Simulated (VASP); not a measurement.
## TaAgO3: the relaxed cell at several levels

How close do the usual functionals, with and without dispersion, come to the cell of TaAgO3? The levels: LDA, PBEsol, r2SCAN, r2SCAN + rVV10, rev-vdW-DF2, AM05 and BLYP + D3(BJ). The start is a cell from a database of measured crystal structures.

Program: VASP 6.6.1. Level of theory: LDA; plane waves and PAW (Ta_pv, Ag, O), in the first sound run; inputs show where later runs differ. Results are calculated unless marked as measured.

**1. The starting structure**

Before any relaxation, the start is as follows. Symmetry: R3c, No. 161, trigonal system. Conventional cell: a = 5.528 Å, b = 5.528 Å, c = 13.716 Å, α = 90.00°, β = 90.00°, γ = 120.00°. Nearest to Ta lie 6 O at 1.94 to 2.03 Å. Nearest to Ag lie 3 O at 2.46 Å. Nearest to O lie 2 Ta at 1.94 to 2.03 Å and 1 Ag at 2.46 Å. Farther neighbours and most contacts between anions are not listed.

**2. Relaxation with LDA**

Properties are meant for the cell that this level of theory prefers, so cell and atoms are relaxed first (ISIF = 3) until forces and stress are small; EDIFFG sets the threshold. LDA, the lowest rung, knows the local density alone.

File INCAR:

```
SYSTEM = TaAgO3
PREC = Accurate
ENCUT = 560
EDIFF = 1E-06
NELM = 100
ISMEAR = -1
SIGMA = 0.05
LREAL = .FALSE.
ALGO = Normal
GGA = CA
NBANDS = 50
LASPH = .TRUE.
LORBIT = 11
LWAVE = .FALSE.
LCHARG = .FALSE.
KPAR = 8
IBRION = 2
NSW = 60
ISIF = 3
EDIFFG = -0.01
```

File POSCAR:

```
TaAgO3
1.0
    2.7640500000      1.5958250116      4.5719666667
   -2.7640500000      1.5958250116      4.5719666667
    0.0000000000     -3.1916500231      4.5719666667
Ta Ag O
2 2 6
Direct
    0.0000000000      0.0000000000      0.0000000000
    0.5000000000      0.5000000000      0.5000000000
    0.2492000000      0.2492000000      0.2492000000
    0.7492000000      0.7492000000      0.7492000000
    0.8108000000      0.7009000000      0.2413000000
    0.2413000000      0.8108000000      0.7009000000
    0.7009000000      0.2413000000      0.8108000000
    0.7413000000      0.2009000000      0.3108000000
    0.2009000000      0.3108000000      0.7413000000
    0.3108000000      0.7413000000      0.2009000000
```

File KPOINTS:

```
Automatic mesh
0
Gamma
5 5 5
0 0 0
```

The projector-augmented-wave data sets are Ta_pv, Ag and O (PBE family, release 64).

On the command line:

```sh
mpirun -np 8 vasp_std
```

What it wrote:

```text
[banner, memory and clock lines left out]
running    8 mpi-ranks, on    1 nodes
 distrk:  each k-point on    1 cores,    8 groups
 distr:  one band on    1 cores,    1 groups

 POSCAR found type information on POSCAR TaAgO
 POSCAR found :  3 types and      10 ions
|                                                                             |
|           W    W    AA    RRRRR   N    N  II  N    N   GGGG   !!!           |
|           W    W   A  A   R    R  NN   N  II  NN   N  G    G  !!!           |
|           W    W  A    A  R    R  N N  N  II  N N  N  G       !!!           |
|           W WW W  AAAAAA  RRRRR   N  N N  II  N  N N  G  GGG   !            |
|           WW  WW  A    A  R   R   N   NN  II  N   NN  G    G                |
|           W    W  A    A  R    R  N    N  II  N    N   GGGG   !!!           |
|                                                                             |
|     For optimal performance we recommend to set                             |
|       NCORE = 2 up to number-of-cores-per-socket                            |
|     NCORE specifies how many cores store one orbital (NPAR=cpu/NCORE).      |
|     This setting can greatly improve the performance of VASP for DFT.       |
|     The default, NCORE=1 might be grossly inefficient on modern             |
|     multi-core architectures or massively parallel machines. Do your        |
|     Unfortunately you need to use the default for GW and RPA                |
|     calculations (for HF NCORE is supported but not extensively tested      |
|     yet).                                                                   |
|                                                                             |

|                                                                             |
|               ----> ADVICE to this user running VASP <----                  |
|                                                                             |
|     You enforced a specific xc type in the INCAR file but a different       |
|     [... a line on the potential file left out ...]
|     I HOPE YOU KNOW WHAT YOU ARE DOING!                                     |
|                                                                             |

 LDA part: xc-table for (Slater(with rela. corr.)+CA(PZ))
 , standard interpolation
 POSCAR, INCAR and KPOINTS ok, starting setup
 FFT: planning ... GRIDC
 FFT: planning ... GRID_SOFT
 FFT: planning ... GRID
 WAVECAR not read
 entering main loop
       N       E                     dE             d eps       ncg     rms          rms(c)
DAV:   1     0.751379566403E+03    0.75138E+03   -0.45233E+04  1900   0.172E+03
DAV:   2    -0.410327523794E+02   -0.79241E+03   -0.74891E+03  2098   0.456E+02
DAV:   3    -0.101891801555E+03   -0.60859E+02   -0.60073E+02  2244   0.127E+02
DAV:   4    -0.102944653322E+03   -0.10529E+01   -0.10493E+01  2128   0.177E+01
DAV:   5    -0.102960871908E+03   -0.16219E-01   -0.16207E-01  2204   0.205E+00    0.494E+01
DAV:   6    -0.883323648010E+02    0.14629E+02   -0.73117E+01  2360   0.475E+01    0.201E+01
DAV:   7    -0.878362999338E+02    0.49606E+00   -0.48068E+00  2120   0.137E+01    0.133E+01
DAV:   8    -0.876786888792E+02    0.15761E+00   -0.11794E+00  2036   0.637E+00    0.285E+00
DAV:   9    -0.876399793056E+02    0.38710E-01   -0.10583E-01  2074   0.206E+00    0.626E-01
DAV:  10    -0.876362932011E+02    0.36861E-02   -0.35497E-02  2088   0.102E+00    0.193E-01
DAV:  11    -0.876360202012E+02    0.27300E-03   -0.17707E-03  2110   0.241E-01    0.834E-02
DAV:  12    -0.876359633310E+02    0.56870E-04   -0.97290E-05  2176   0.451E-02    0.646E-02
DAV:  13    -0.876359264660E+02    0.36865E-04   -0.11138E-04  2098   0.651E-02    0.132E-02
DAV:  14    -0.876359264037E+02    0.62274E-07   -0.14290E-05  2126   0.183E-02    0.177E-03
DAV:  15    -0.876359263791E+02    0.24562E-07   -0.25187E-07  1046   0.322E-03
   1 F= -.87635926E+02 E0= -.87635926E+02  d E =-.876359E+02
 curvature:   0.00 expect dE= 0.000E+00 dE for cont linesearch  0.000E+00
 trial: gam= 0.00000 g(F)=  0.193E+00 g(S)=  0.139E+00 ort = 0.000E+00 (trialstep = 0.100E+01)
 search vector abs. value=  0.332E+00
 bond charge predicted
       N       E                     dE             d eps       ncg     rms          rms(c)
DAV:   1    -0.888191269145E+02   -0.11832E+01   -0.81953E+01  1924   0.533E+01    0.894E+00
DAV:   2    -0.878992385179E+02    0.91989E+00   -0.51574E+00  1984   0.125E+01    0.376E+00
DAV:   3    -0.877719612480E+02    0.12728E+00   -0.25417E-01  2188   0.361E+00    0.142E+00
DAV:   4    -0.877561683378E+02    0.15793E-01   -0.54179E-02  2156   0.132E+00    0.533E-01
DAV:   5    -0.877551234874E+02    0.10449E-02   -0.38535E-03  2056   0.421E-01    0.289E-01
DAV:   6    -0.877549871938E+02    0.13629E-03   -0.92567E-04  2066   0.161E-01    0.399E-02
DAV:   7    -0.877549839503E+02    0.32435E-05   -0.65302E-05  2152   0.445E-02    0.227E-02
DAV:   8    -0.877549846347E+02   -0.68439E-06   -0.46411E-06  2080   0.121E-02
   2 F= -.87754985E+02 E0= -.87754985E+02  d E =-.119058E+00
[... from here on, the cycles between the ionic steps are left out ...]
   3 F= -.87768938E+02 E0= -.87768938E+02  d E =-.133012E+00
   4 F= -.87820331E+02 E0= -.87820331E+02  d E =-.513929E-01
   5 F= -.87822422E+02 E0= -.87822422E+02  d E =-.534838E-01
   6 F= -.87847070E+02 E0= -.87847070E+02  d E =-.246487E-01
   7 F= -.87890672E+02 E0= -.87890672E+02  d E =-.682503E-01
   8 F= -.87905041E+02 E0= -.87905041E+02  d E =-.143689E-01
   9 F= -.87905966E+02 E0= -.87905966E+02  d E =-.152943E-01
  10 F= -.87907827E+02 E0= -.87907827E+02  d E =-.186110E-02
  11 F= -.87910134E+02 E0= -.87910134E+02  d E =-.416807E-02
  12 F= -.87910369E+02 E0= -.87910369E+02  d E =-.234702E-03
  13 F= -.87910460E+02 E0= -.87910460E+02  d E =-.325117E-03
  14 F= -.87910547E+02 E0= -.87910547E+02  d E =-.871572E-04
 ZBRENT: can't locate minimum, use default step
 trial-energy change:   -0.000087  1 .order   -0.000086   -0.000097   -0.000075
 step:   2.6057(harm=  2.8028)  dis= 0.00127  next Energy=   -87.910669 (dE=-0.209E-03)
 bond charge predicted
       N       E                     dE             d eps       ncg     rms          rms(c)
DAV:   1    -0.879113331680E+02   -0.78571E-03   -0.10879E-01  1900   0.175E+00    0.193E-01
DAV:   2    -0.879109043342E+02    0.42883E-03   -0.19621E-03  2078   0.263E-01    0.103E-01
DAV:   3    -0.879106527282E+02    0.25161E-03   -0.25100E-04  2096   0.100E-01    0.232E-02
DAV:   4    -0.879106462750E+02    0.64532E-05   -0.42852E-05  2112   0.350E-02    0.161E-02
DAV:   5    -0.879106461835E+02    0.91482E-07   -0.12516E-06  1140   0.741E-03
  15 F= -.87910646E+02 E0= -.87910646E+02  d E =-.186634E-03
 curvature:  -1.63 expect dE=-0.208E-04 dE for cont linesearch -0.526E-06
 trial: gam= 0.12497 g(F)=  0.104E-04 g(S)=  0.236E-05 ort =-0.752E-05 (trialstep = 0.104E+01)
 search vector abs. value=  0.136E-04
 reached required accuracy - stopping structural energy minimisation
```

Run time: 3.9 min. Hardware: 8 MPI ranks of Intel Xeon Platinum 8259CL at 2.50GHz (Skylake/Cascade Lake), shared host; peak memory 3 GiB; 31 min of CPU time.

Lines that name or quote the potential files are left out of all logs, and their timing lines are given in words.

OUTCAR, selected parts (step 2):

```text
ion  position               nearest neighbor table
   1  0.000  0.000  0.000-   7 1.94   6 1.94   5 1.94  10 2.03   8 2.03   9 2.03   4 3.39   4 3.39
                             4 3.39   3 3.39   3 3.39   3 3.39   3 3.42   4 3.44
   2  0.500  0.500  0.500-   8 1.94  10 1.94   9 1.94   6 2.03   7 2.03   5 2.03   3 3.39   3 3.39
                             3 3.39   4 3.39   4 3.39   4 3.39   4 3.42   3 3.44
   3  0.249  0.249  0.249-   5 2.46   7 2.46   6 2.46   2 3.39   2 3.39   2 3.39   1 3.39   1 3.39
                             1 3.39   1 3.42   2 3.44
   4  0.749  0.749  0.749-   9 2.46   8 2.46  10 2.46   1 3.39   1 3.39   1 3.39   2 3.39   2 3.39
                             2 3.39   2 3.42   1 3.44
   5  0.811  0.701  0.241-   1 1.94   2 2.03   3 2.46
   6  0.241  0.811  0.701-   1 1.94   2 2.03   3 2.46
   7  0.701  0.241  0.811-   1 1.94   2 2.03   3 2.46
   8  0.741  0.201  0.311-   2 1.94   1 2.03   4 2.46
   9  0.201  0.311  0.741-   2 1.94   1 2.03   4 2.46
  10  0.311  0.741  0.201-   2 1.94   1 2.03   4 2.46

  LATTYP: Found a trigonal (rhomboedric) cell.
 ALAT       =     5.5757967208
 COS(alpha) =     0.5085176556

 Subroutine GETGRP returns: Found  6 space group operations
 (whereof  3 operations were pure point group operations)

The static configuration has the point symmetry C_3 .
 The point group associated with its full space group is C_3v.

 Found     19 irreducible k-points:

   k-points           NKPTS =     19   k-points in BZ     NKDIM =     19   number of bands    NBANDS=     50

   dimension x,y,z NGX =    48 NGY =   48 NGZ =   48
   dimension x,y,z NGXF=    96 NGYF=   96 NGZF=   96

   ENCUT  =  560.0 eV  41.16 Ry    6.42 a.u.  10.76 10.76 10.76*2*pi/ulx,y,z

   NELECT =      80.0000    total number of electrons

 k-points in reciprocal lattice and weights: Automatic mesh
   0.00000000  0.00000000  0.00000000       0.008
   0.20000000 -0.00000000  0.00000000       0.048
   0.40000000 -0.00000000  0.00000000       0.048
   0.20000000  0.20000000  0.00000000       0.048
   0.40000000  0.20000000  0.00000000       0.096
  -0.40000000  0.20000000  0.00000000       0.096
  -0.20000000  0.20000000  0.00000000       0.048
   0.40000000  0.40000000  0.00000000       0.048
  -0.40000000  0.40000000  0.00000000       0.048
[...]
0.40000000  0.40000000  0.40000000       0.016
  -0.40000000  0.40000000  0.40000000       0.048

 average (electrostatic) potential at core
       1 -38.4017       2 -38.4017       3 -71.8085       4 -71.8085       5 -69.9564
       6 -69.9564       7 -69.9564       8 -69.9564       9 -69.9564      10 -69.9564

 E-fermi :   5.1184

 k-point     1 :       0.0000    0.0000    0.0000
  band No.  band energies     occupation
    ...
     36       3.4866      2.00000
     37       3.5860      2.00000
     38       3.5860      2.00000
     39       4.1269      2.00000
     40       4.1269      2.00000
     41       6.1065      0.00000
     42       6.1792      0.00000
     43       6.1792      0.00000
     44       6.6991      0.00000
     45       8.8165      0.00000
    ...

 k-point     2 :       0.2000   -0.0000    0.0000
  band No.  band energies     occupation
    ...
     36       3.4043      2.00000
     37       3.4341      2.00000
     38       3.7981      2.00000
     39       4.0407      2.00000
     40       4.1598      2.00000
     41       6.5063      0.00000
     42       6.5132      0.00000
     43       6.6041      0.00000
     44       7.4787      0.00000
     45       9.0567      0.00000
    ...

 k-point     3 :       0.4000   -0.0000    0.0000
  band No.  band energies     occupation
    ...
     36       3.7053      2.00000
     37       3.7725      2.00000
     38       3.7833      2.00000
     39       4.1155      2.00000
     40       4.1989      2.00000
     41       7.0912      0.00000
     42       7.4373      0.00000
     43       7.6284      0.00000
     44       8.1263      0.00000
     45       8.5703      0.00000
    ...

  Total       -0.0085383     -0.0085383      0.0185103      0.0000000      0.0000000      0.0000000
  in kB       -0.1172626     -0.1172626      0.2542143      0.0000000      0.0000000      0.0000000
  external PRESSURE =       0.0065630 kB  Pullay stress =       0.0000000 kB

  energy-cutoff  :      560.00
  volume of cell :      116.66
      direct lattice vectors                 reciprocal lattice vectors
     2.710801482  1.565081965  4.582867607     0.184447295  0.106490695  0.072734664
    -2.710801482  1.565081965  4.582867607    -0.184447295  0.106490695  0.072734664
     0.000000000 -3.130163930  4.582867607     0.000000000 -0.212981391  0.072734664

 POSITION                                       TOTAL-FORCE (eV/Angst)
 -----------------------------------------------------------------------------------
     -0.00000      0.00000      0.00921        -0.000000     -0.000000     -0.006632
      0.00000      0.00000      6.88351        -0.000000     -0.000000     -0.006632
      0.00000      0.00000      3.43856         0.000000      0.000000      0.007655
      0.00000      0.00000     10.31286         0.000000      0.000000      0.007655
      0.41078      1.56559      8.02656         0.000034      0.001211     -0.000341
     -1.56123     -0.42705      8.02656        -0.001066     -0.000576     -0.000341
      1.15045     -1.13854      8.02656         0.001032     -0.000635     -0.000341
      1.56035      0.42654      5.73513        -0.001032     -0.000635     -0.000341
     -0.41078     -1.56457      5.73513        -0.000034      0.001211     -0.000341
     -1.14957      1.13803      5.73513         0.001066     -0.000576     -0.000341
 -----------------------------------------------------------------------------------
    total drift:                               -0.000000     -0.000000      0.000010

  FREE ENERGIE OF THE ION-ELECTRON SYSTEM (eV)
  ---------------------------------------------------
  free  energy   TOTEN  =       -87.9106461835 eV

  energy  without entropy=      -87.9106461625  energy(sigma->0) =      -87.91064617

 reached required accuracy - stopping structural energy minimisation

 total charge
# of ion       s       p       d       tot
------------------------------------------
    1        0.349   6.369   2.094   8.811
    2        0.349   6.369   2.094   8.811
    3        0.207   0.189   9.378   9.774
    4        0.207   0.189   9.378   9.774
    5        1.552   3.486   0.000   5.038
    6        1.552   3.486   0.000   5.038
    7        1.552   3.486   0.000   5.038
    8        1.552   3.486   0.000   5.038
    9        1.552   3.486   0.000   5.038
   10        1.552   3.486   0.000   5.038
--------------------------------------------------
tot         10.427  34.029  22.943  67.399

[... 3 further parts left out ...]
```

The gap is read on the k-mesh alone, so it is an upper bound where the band edges lie off the mesh. The PAW data sets were made with PBE, though LDA sets exist; this is a small mismatch. The run keeps the 6 symmetry operations of its start, so it cannot find a distortion of lower symmetry.

The steps of the relaxation:

| step | energy less that of the first step (eV) | largest force (eV/Å) | pressure (GPa) | volume (Å³) |
| --- | --- | --- | --- | --- |
| 1 | 0.0000 | 0.7914 | -4.07 | 121.00 |
| 2 | -0.1191 | 0.4007 | 5.68 | 115.70 |
| 3 | -0.1330 | 0.4630 | 3.06 | 116.92 |
| 4 | -0.1844 | 0.3419 | -0.75 | 118.48 |
| 5 | -0.1865 | 0.2979 | -0.21 | 118.21 |
| 6 | -0.2111 | 0.2439 | -0.77 | 118.24 |
| 7 | -0.2547 | 0.0786 | -2.40 | 118.31 |
| 8 | -0.2691 | 0.0857 | -0.20 | 117.08 |
| 9 | -0.2700 | 0.0880 | 0.51 | 116.69 |
| 10 | -0.2719 | 0.0669 | 0.49 | 116.63 |
| 11 | -0.2742 | 0.0096 | 0.39 | 116.46 |
| 12 | -0.2744 | 0.0098 | -0.29 | 116.80 |
| 13 | -0.2745 | 0.0093 | -0.06 | 116.68 |
| 14 | -0.2746 | 0.0088 | -0.06 | 116.68 |
| 15 | -0.2747 | 0.0077 | 0.00 | 116.66 |

| conventional cell, symmetrised | before | after | change |
| --- | --- | --- | --- |
| a (Å) | 5.528 | 5.422 | -1.9 % |
| b (Å) | 5.528 | 5.422 | -1.9 % |
| c (Å) | 13.716 | 13.749 | +0.2 % |
| volume (Å³/atom) | 12.10 | 11.67 | -3.6 % |

The atoms that moved most (Å, as changes of fractional coordinates times the final cell):

| atom | dx | dy | dz | length |
| --- | --- | --- | --- | --- |
| O6 | -0.017 | 0.120 | -0.007 | 0.122 |
| O10 | 0.017 | 0.120 | -0.007 | 0.122 |
| O7 | -0.095 | -0.075 | -0.007 | 0.122 |
| O8 | 0.095 | -0.075 | -0.007 | 0.122 |
| O5 | 0.113 | -0.045 | -0.007 | 0.122 |
| O9 | -0.113 | -0.045 | -0.007 | 0.122 |
| Ag4 | 0.000 | 0.000 | 0.012 | 0.012 |
| Ag3 | 0.000 | 0.000 | 0.012 | 0.012 |

The relaxed structure:

```xyz
10
Lattice="2.7108 1.5651 4.5829 -2.7108 1.5651 4.5829 0.0000 -3.1302 4.5829" Properties=species:S:1:pos:R:3 pbc="T T T"
Ta    0.0000    0.0000    0.0092
Ta    0.0000    0.0000    6.8835
Ag    0.0000    0.0000    3.4386
Ag    0.0000    0.0000   10.3129
O     0.4108    1.5656    8.0266
O    -1.5612   -0.4270    8.0266
O     1.1504   -1.1385    8.0266
O     1.5604    0.4265    5.7351
O    -0.4108   -1.5646    5.7351
O    -1.1496    1.1380    5.7351
```

This step gave:

```yaml
electrons: 80
bands: 50
irreducible_k_points: 19
symmetry_operations: 6
free_energy_toten: -87.9106 eV
fermi_energy: 5.118 eV
pressure: 6.56e-4 GPa
metallic: no
valence_top_at_k: -0.4, 0.2, 0.2
conduction_bottom_at_k: 0.4, 0.4, 0
least_direct_gap_at_k: 0.4, 0.4, 0
scf_cycles_over_all_ionic_steps: 105
gap_on_the_k_mesh: 1.667 eV
least_direct_gap_on_the_k_mesh: 1.813 eV
```

It ends with a largest force of 0.008 eV/Å and a pressure of 0.00 GPa. The volume lies -3.6 % from that of the database's start, which holds the thermal and zero-point expansion of its experiment. LDA is known to overbind.

[end of part 1 of 4]

[Lines on the potential files, build, host, timing and source positions are cut from VASP's logs without a mark.]

[Logs are printed without paths, hosts, clocks, repeated set-up lines and the standing remarks that a program may print on its own settings, such as how far it seeks lower states.]

[Hosts, paths, dates, database ids (printed as entryN), source tags and the programs' standing remarks are cut or masked in the printed files.]

[A measured line is paired with the nearest computed mode of its activity, which favours agreement.]

[In band tables of VASP the shares of atoms and orbitals are scaled to a sum of 1 inside the atoms' spheres.]
